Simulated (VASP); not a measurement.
# CsBrF6 (R-3) in VASP: single point with PBEsol

Aim: the single point of CsBrF6 with PBEsol.

Program: VASP 6.6.1. These are calculated values, not measurements. Logs are shortened: lines on timing, memory, paths and dates and some standing lists are left out, and cuts for length are marked.

### 1 The structure

It takes space group R-3 (No. 148, trigonal). Conventional cell: a = 7.799 Å, b = 7.799 Å, c = 7.963 Å, α = 90.00°, β = 90.00°, γ = 120.00°. Cs (site symmetry -3) is surrounded by 12 F at 3.09 to 3.26 Å. Br (site symmetry -3) is surrounded by 6 F at 1.85 Å. Around F (site symmetry 1) lie 1 Br at 1.85 Å.

### 2 Single point, PBEsol

INCAR reads:

```
PREC = Accurate
ENCUT = 520
EDIFF = 1E-6
ISMEAR = 0
SIGMA = 0.1
LREAL = False
LASPH = True
NELM = 100
ALGO = Fast
ISIF = 2
LWAVE = False
LCHARG = True
GGA = PS
LELF = True
LVHAR = True
NBANDS = 39
```

KPOINTS reads:

```
Automatic mesh
0
Gamma
  6 6 6
```

POSCAR reads:

```
CsBrF6
1.0
    3.8996723353      2.2514768725      2.6542324828
   -3.8996723353      2.2514768725      2.6542324828
    0.0000000000     -4.5029537451      2.6542324828
Cs Br F
1 1 6
Direct
    0.5000000000      0.5000000000      0.5000000000
    0.0000000000      0.0000000000      0.0000000000
    0.9222000000      0.2958000000      0.1911000000
    0.2958000000      0.1911000000      0.9222000000
    0.1911000000      0.9222000000      0.2958000000
    0.0778000000      0.7042000000      0.8089000000
    0.7042000000      0.8089000000      0.0778000000
    0.8089000000      0.0778000000      0.7042000000
```

Potentials or basis: VASP PAW PBE potentials, release 64 (Cs_sv, Br, F).

Command:

```sh
$ cat potpaw_PBE.64/Cs_sv/POTCAR potpaw_PBE.64/Br/POTCAR potpaw_PBE.64/F/POTCAR > POTCAR
$ mpirun -np 1 vasp_std > vasp.out
```

OUTCAR:

```text
PREC = Accurate
   ENCUT = 520
   EDIFF = 1E-6
   ISMEAR = 0
   LREAL = False
   LASPH = True
   NELM = 100
   ISIF = 2
   GGA = PS

 ion  position               nearest neighbor table
   1  0.500  0.500  0.500-
   2  0.000  0.000  0.000-   4 1.85   7 1.85   6 1.85   3 1.85   5 1.85   8 1.85
   3  0.922  0.296  0.191-   2 1.85
   4  0.296  0.191  0.922-   2 1.85
   5  0.191  0.922  0.296-   2 1.85
   6  0.078  0.704  0.809-   2 1.85
   7  0.704  0.809  0.078-   2 1.85
   8  0.809  0.078  0.704-   2 1.85

  LATTYP: Found a trigonal (rhomboedric) cell.
 ALAT       =     5.2270012916
 COS(alpha) =    -0.1132200403

  Lattice vectors:

 A1 = (   3.8996723353,   2.2514768725,   2.6542324828)
 A2 = (  -3.8996723353,   2.2514768725,   2.6542324828)
 A3 = (   0.0000000000,  -4.5029537451,   2.6542324828)

Analysis of symmetry for initial positions (statically):
=====================================================================
 Subroutine PRICEL returns:
 Original cell was already a primitive cell.

 Routine SETGRP: Setting up the symmetry group for a
 trigonal (rhombohedral) supercell.

 Subroutine GETGRP returns: Found  6 space group operations
 (whereof  6 operations were pure point group operations)
 out of a pool of 12 trial point group operations.

The static configuration has the point symmetry S_6 .

Analysis of symmetry for dynamics (positions and initial velocities):
=====================================================================
 Subroutine PRICEL returns:
 Original cell was already a primitive cell.

 Routine SETGRP: Setting up the symmetry group for a
 trigonal (rhombohedral) supercell.

 Subroutine GETGRP returns: Found  6 space group operations
 (whereof  6 operations were pure point group operations)
 out of a pool of 12 trial point group operations.

The dynamic configuration has the point symmetry S_6 .

 Subroutine INISYM returns: Found  6 space group operations
 (whereof  6 operations are pure point group operations),
 and found     1 'primitive' translations

----------------------------------------------------------------------------------------

                                     Primitive cell

  volume of cell :     139.8253

  direct lattice vectors                    reciprocal lattice vectors
     3.899672335  2.251476873  2.654232483     0.128215900  0.074025485  0.125585583
    -3.899672335  2.251476873  2.654232483    -0.128215900  0.074025485  0.125585583
     0.000000000 -4.502953745  2.654232483     0.000000000 -0.148050969  0.125585583

  length of vectors
     5.227001292  5.227001292  5.227001292     0.194141258  0.194141258  0.194141258

  position of ions in fractional coordinates (direct lattice)
     0.500000000  0.500000000  0.500000000
     0.000000000  0.000000000  0.000000000
     0.922200000  0.295800000  0.191100000
     0.295800000  0.191100000  0.922200000
     0.191100000  0.922200000  0.295800000
     0.077800000  0.704200000  0.808900000
     0.704200000  0.808900000  0.077800000
     0.808900000  0.077800000  0.704200000

  ion indices of the primitive-cell ions
   primitive index   ion index
                 1           1
                 2           2
                 3           3
                 4           4
                 5           5
                 6           6
                 7           7
                 8           8

----------------------------------------------------------------------------------------

 KPOINTS: Automatic mesh

Automatic generation of k-mesh.
 Grid dimensions read from file:
 generate k-points for:    6    6    6

 Generating k-lattice:

  Cartesian coordinates                     Fractional coordinates (reciprocal lattice)
     0.021369317  0.012337581  0.020930930     0.166666667  0.000000000  0.000000000
    -0.021369317  0.012337581  0.020930930     0.000000000  0.166666667  0.000000000
     0.000000000 -0.024675162  0.020930930    -0.000000000 -0.000000000  0.166666667

  Length of vectors
     0.032356876  0.032356876  0.032356876

  Shift w.r.t. Gamma in fractional coordinates (k-lattice)
     0.000000000  0.000000000  0.000000000

 Subroutine IBZKPT returns following result:
 ===========================================

 Found     40 irreducible k-points:

 Following reciprocal coordinates:
            Coordinates               Weight
  0.000000  0.000000  0.000000      1.000000
  0.166667 -0.000000  0.000000      6.000000
  0.333333  0.000000  0.000000      6.000000
  0.500000  0.000000  0.000000      3.000000
  0.166667  0.166667  0.000000      6.000000
  0.333333  0.166667  0.000000      6.000000
[... 16 lines left out ...]
  0.333333  0.333333  0.166667      6.000000
  0.500000  0.333333  0.166667      6.000000
 [... further k-points ...]
   k-points           NKPTS =     40   k-points in BZ     NKDIM =     40   number of bands    NBANDS=     39
   number of dos      NEDOS =    301   number of ions     NIONS =      8
   total plane-waves  NPLWV =  64000
   dimension x,y,z NGX =    40 NGY =   40 NGZ =   40
   dimension x,y,z NGXF=    80 NGYF=   80 NGZF=   80
   ions per type =               1   1   6
   NGX,Y,Z   is equivalent  to a cutoff of  12.72, 12.72, 12.72 a.u.
   NGXF,Y,Z  is equivalent  to a cutoff of  25.44, 25.44, 25.44 a.u.
 SYSTEM =  unknown system
   PREC   = accura    normal or accurate (medium, high low for compatibility)
   ISTART =      0    job   : 0-new  1-cont  2-samecut
   ICHARG =      2    charge: 1-file 2-atom 10-const
   ISPIN  =      1    spin polarized calculation?
   LNONCOLLINEAR =      F non collinear calculations
   LSORBIT =      F    spin-orbit coupling
   LASPH  =      T    aspherical Exc in radial PAW
   ENCUT  =  520.0 eV  38.22 Ry    6.18 a.u.   9.72  9.72  9.72*2*pi/ulx,y,z
   NELM   =    100;   NELMIN=  2; NELMDL= -5     # of ELM steps
   EDIFF  = 0.1E-05   stopping-criterion for ELM
   LREAL  =      F    real-space projection
   EDIFFG = 0.1E-04   stopping-criterion for IOM
   NSW    =      0    number of steps for IOM
   IBRION =     -1    ionic relax: 0-MD 1-quasi-New 2-CG
   NFREE  =      0    steps in history (QN), initial steepest desc. (CG)
   ISIF   =      2    stress and relaxation
   ISYM   =      2    0-nonsym 1-usesym 2-fastsym
   POTIM  = 0.5000    time-step for ionic-motion
   TEBEG  =    0.0;   TEEND  =   0.0 temperature during run
   PSTRESS=    0.0 pullay stress
   NELECT =      58.0000    total number of electrons
   NUPDOWN=      -1.0000    fix difference up-down
   EMIN   =  10.00;   EMAX   =-10.00  energy-range for DOS
   EFERMI =   0.00;   METHOD = LEGACY
   ISMEAR =     0;   SIGMA  =   0.10  broadening in eV -4-tet -1-fermi 0-gaus
   EFERMI_NEDOS =   21; number of points for ismear=-14 and -15
   IALGO  =     68    algorithm
   IMIX   =      4    mixing-type and parameters
     AMIX     =   0.40;   BMIX     =  1.00
     AMIX_MAG =   1.60;   BMIX_MAG =  1.00
  volume/ion in A,a.u.               =      17.48       117.95
  Fermi-wavevector in a.u.,A,eV,Ry     =   1.220925  2.307213 20.281622  1.490657
  Thomas-Fermi vector in A             =   2.356125
   LORBIT       =      0    0 simple, 1 ext, 2 COOP (PROOUT), +10 PAW based schemes
   GGA     = PS    functional components
   LHFCALC =     F    Hartree Fock is set to
   AEXX    =    0.0000 exact exchange contribution
   IVDW    =     0    specifies the selected vdW correction
   LEPSILON=     F    determine dielectric tensor
   LRPA    =     F    only Hartree local field effects (RPA)
 non-spin polarized calculation
 RMM-DIIS sequential band-by-band and
 Gauss-broadening in eV      SIGMA  =   0.10
  energy-cutoff  :      520.00
  volume of cell :      139.83
 maximum number of plane-waves:      3790
   NGX = 19   NGY = 19   NGZ = 19

 number of electron      57.9999992 magnetization

 Free energy of the ion-electron system (eV)
  ---------------------------------------------------
  ext. energy  EPLUGINS =         0.00000000
  ---------------------------------------------------
  free energy    TOTEN  =       -27.13649345 eV

  energy without entropy =      -27.13649345  energy(sigma->0) =      -27.13649345

 E-fermi :  -1.1740     XC(G=0):  -8.6946

 val. band max:       -1.6708532857   @ k =   0.5000   0.0000   0.0000
 cond. band min:       2.5339547377   @ k =   0.5000   0.0000   0.0000
 fundamental gap:      4.2048080234
 Fermi energy:        -1.1740204613

 k-point     1 :       0.0000    0.0000    0.0000
  band No.  band energies     occupation
      1     -25.5736      2.00000
      2     -23.4698      2.00000
      3     -23.4286      2.00000
      4     -23.4286      2.00000
      5     -22.8941      2.00000
      6     -22.8941      2.00000
[... 31 lines left out ...]
     38       9.0092      0.00000
     39      11.7216      0.00000

 k-point     2 :       0.1667   -0.0000    0.0000
  band No.  band energies     occupation
      1     -25.5660      2.00000
      2     -23.4789      2.00000
      3     -23.4370      2.00000
      4     -23.4244      2.00000
      5     -22.8970      2.00000
      6     -22.8922      2.00000
[... 31 lines left out ...]
     38       9.0264      0.00000
     39      11.1352      0.00000

 k-point     3 :       0.3333    0.0000    0.0000
  band No.  band energies     occupation
      1     -25.5504      2.00000
      2     -23.5066      2.00000
      3     -23.4444      2.00000
      4     -23.4156      2.00000
      5     -22.9032      2.00000
      6     -22.8887      2.00000
[... 31 lines left out ...]
     38       9.0796      0.00000
     39      10.1404      0.00000

 k-point     4 :       0.5000    0.0000    0.0000
  band No.  band energies     occupation
      1     -25.5425      2.00000
      2     -23.5226      2.00000
      3     -23.4458      2.00000
      4     -23.4110      2.00000
      5     -22.9064      2.00000
      6     -22.8870      2.00000
[... 31 lines left out ...]
     38       9.1110      0.00000
     39       9.6440      0.00000
[... 754 lines left out ...]
     38       8.8499      0.00000
     39      11.2110      0.00000

 k-point    23 :       0.3333    0.3333    0.1667
  band No.  band energies     occupation
      1     -25.5222      2.00000
      2     -23.5170      2.00000
      3     -23.4616      2.00000
      4     -23.4282      2.00000
      5     -22.9086      2.00000
      6     -22.8936      2.00000
[... 31 lines left out ...]
     38       8.7599      0.00000
     39      10.6043      0.00000

 k-point    24 :       0.5000    0.3333    0.1667
  band No.  band energies     occupation
      1     -25.5167      2.00000
      2     -23.5193      2.00000
      3     -23.4657      2.00000
      4     -23.4219      2.00000
      5     -22.9171      2.00000
      6     -22.8949      2.00000
[... 31 lines left out ...]
     38       9.5979      0.00000
     39       9.7964      0.00000

 [... further k-points ...]

------------------------ aborting loop because EDIFF is reached ----------------------------------------

  FORCE on cell =-STRESS in cart. coord.  units (eV):
  Direction    XX          YY          ZZ          XY          YZ          ZX
  --------------------------------------------------------------------------------------
  -------------------------------------------------------------------------------------
  Total        2.8331602      2.8331602      2.8354206     -0.0000000     -0.0000000      0.0000000
  in kB       32.4635410     32.4635410     32.4894416     -0.0000005     -0.0000000      0.0000000
  external PRESSURE =      32.4721746 kB  Pullay stress =       0.0000000 kB

 VOLUME and BASIS-vectors are now :
 -----------------------------------------------------------------------------
  energy-cutoff  :      520.00
  volume of cell :      139.83
      direct lattice vectors                 reciprocal lattice vectors
     3.899672335  2.251476873  2.654232483     0.128215900  0.074025485  0.125585583
    -3.899672335  2.251476873  2.654232483    -0.128215900  0.074025485  0.125585583
     0.000000000 -4.502953745  2.654232483     0.000000000 -0.148050969  0.125585583

 POSITION                                       TOTAL-FORCE (eV/Angst)
 -----------------------------------------------------------------------------------
      0.00000     -0.00000      3.98135         0.000000     -0.000000      0.000000
      0.00000      0.00000      0.00000         0.000000     -0.000000      0.000000
      2.44275      1.88178      3.74008        -0.553039     -0.147733      0.424802
      0.40830     -3.05638      3.74008         0.148579      0.552812      0.424802
     -2.85105      1.17460      3.74008         0.404460     -0.405079      0.424802
     -2.44275     -1.88178      4.22262         0.553039      0.147733     -0.424802
     -0.40830      3.05638      4.22262        -0.148579     -0.552812     -0.424802
      2.85105     -1.17460      4.22262        -0.404460      0.405079     -0.424802
 -----------------------------------------------------------------------------------
    total drift:                               -0.000000      0.000000      0.000000

  FREE ENERGIE OF THE ION-ELECTRON SYSTEM (eV)
  ---------------------------------------------------
  free  energy   TOTEN  =       -27.1364934505 eV

  energy  without entropy=      -27.1364934505  energy(sigma->0) =      -27.13649345
```

Run time: 2.6 min. Hardware: 1 thread of Intel Xeon Platinum 8375C at 2.90GHz (Ice Lake), shared host; peak memory 0.35 GiB.

Results:

| Property | Result |
| --- | --- |
| Free energy | -27.1365 eV |
| Pressure | 3.2 GPa |
| Largest force | 0.713 eV/Å |
| Band gap on the k mesh | 4.20 eV, direct |

Forces on the atoms (eV/Å):
```
Cs   0.000  0.000  0.000
Br   0.000  0.000  0.000
F   -0.553 -0.148  0.425
F    0.149  0.553  0.425
F    0.404 -0.405  0.425
F    0.553  0.148 -0.425
F   -0.149 -0.553 -0.425
F   -0.404  0.405 -0.425
```

Levels at points of the mesh, in eV from the valence-band top:
| k point | band 25 | band 26 | band 27 | band 28 | band 29 | band 30 | band 31 | band 32 | band 33 | band 34 |
| --- | --- | --- | --- | --- | --- | --- | --- | --- | --- | --- |
| (0.00, 0.00, 0.00) | -1.88 | -1.78 | -1.78 | -1.55 | -0.31 | 4.43 | 4.43 | 4.60 | 7.60 | 9.06 |
| (0.50, 0.00, 0.00) | -1.92 | -1.64 | -1.58 | -1.51 | 0.00 | 4.20 | 4.26 | 4.48 | 8.91 | 9.31 |
| (0.50, 0.50, 0.00) | -1.93 | -1.71 | -1.59 | -1.56 | -0.08 | 4.34 | 4.45 | 4.56 | 8.82 | 9.17 |
| (0.50, 0.50, 0.50) | -2.01 | -1.66 | -1.56 | -1.56 | -0.07 | 4.37 | 4.47 | 4.47 | 9.31 | 9.31 |

Caveat: the PAW data sets were made with another functional, which shifts forces and pressure a little; spin-orbit coupling is left out, which moves the levels of the heavy elements. A hybrid or GW would open this gap; PBEsol tends to underestimate it.
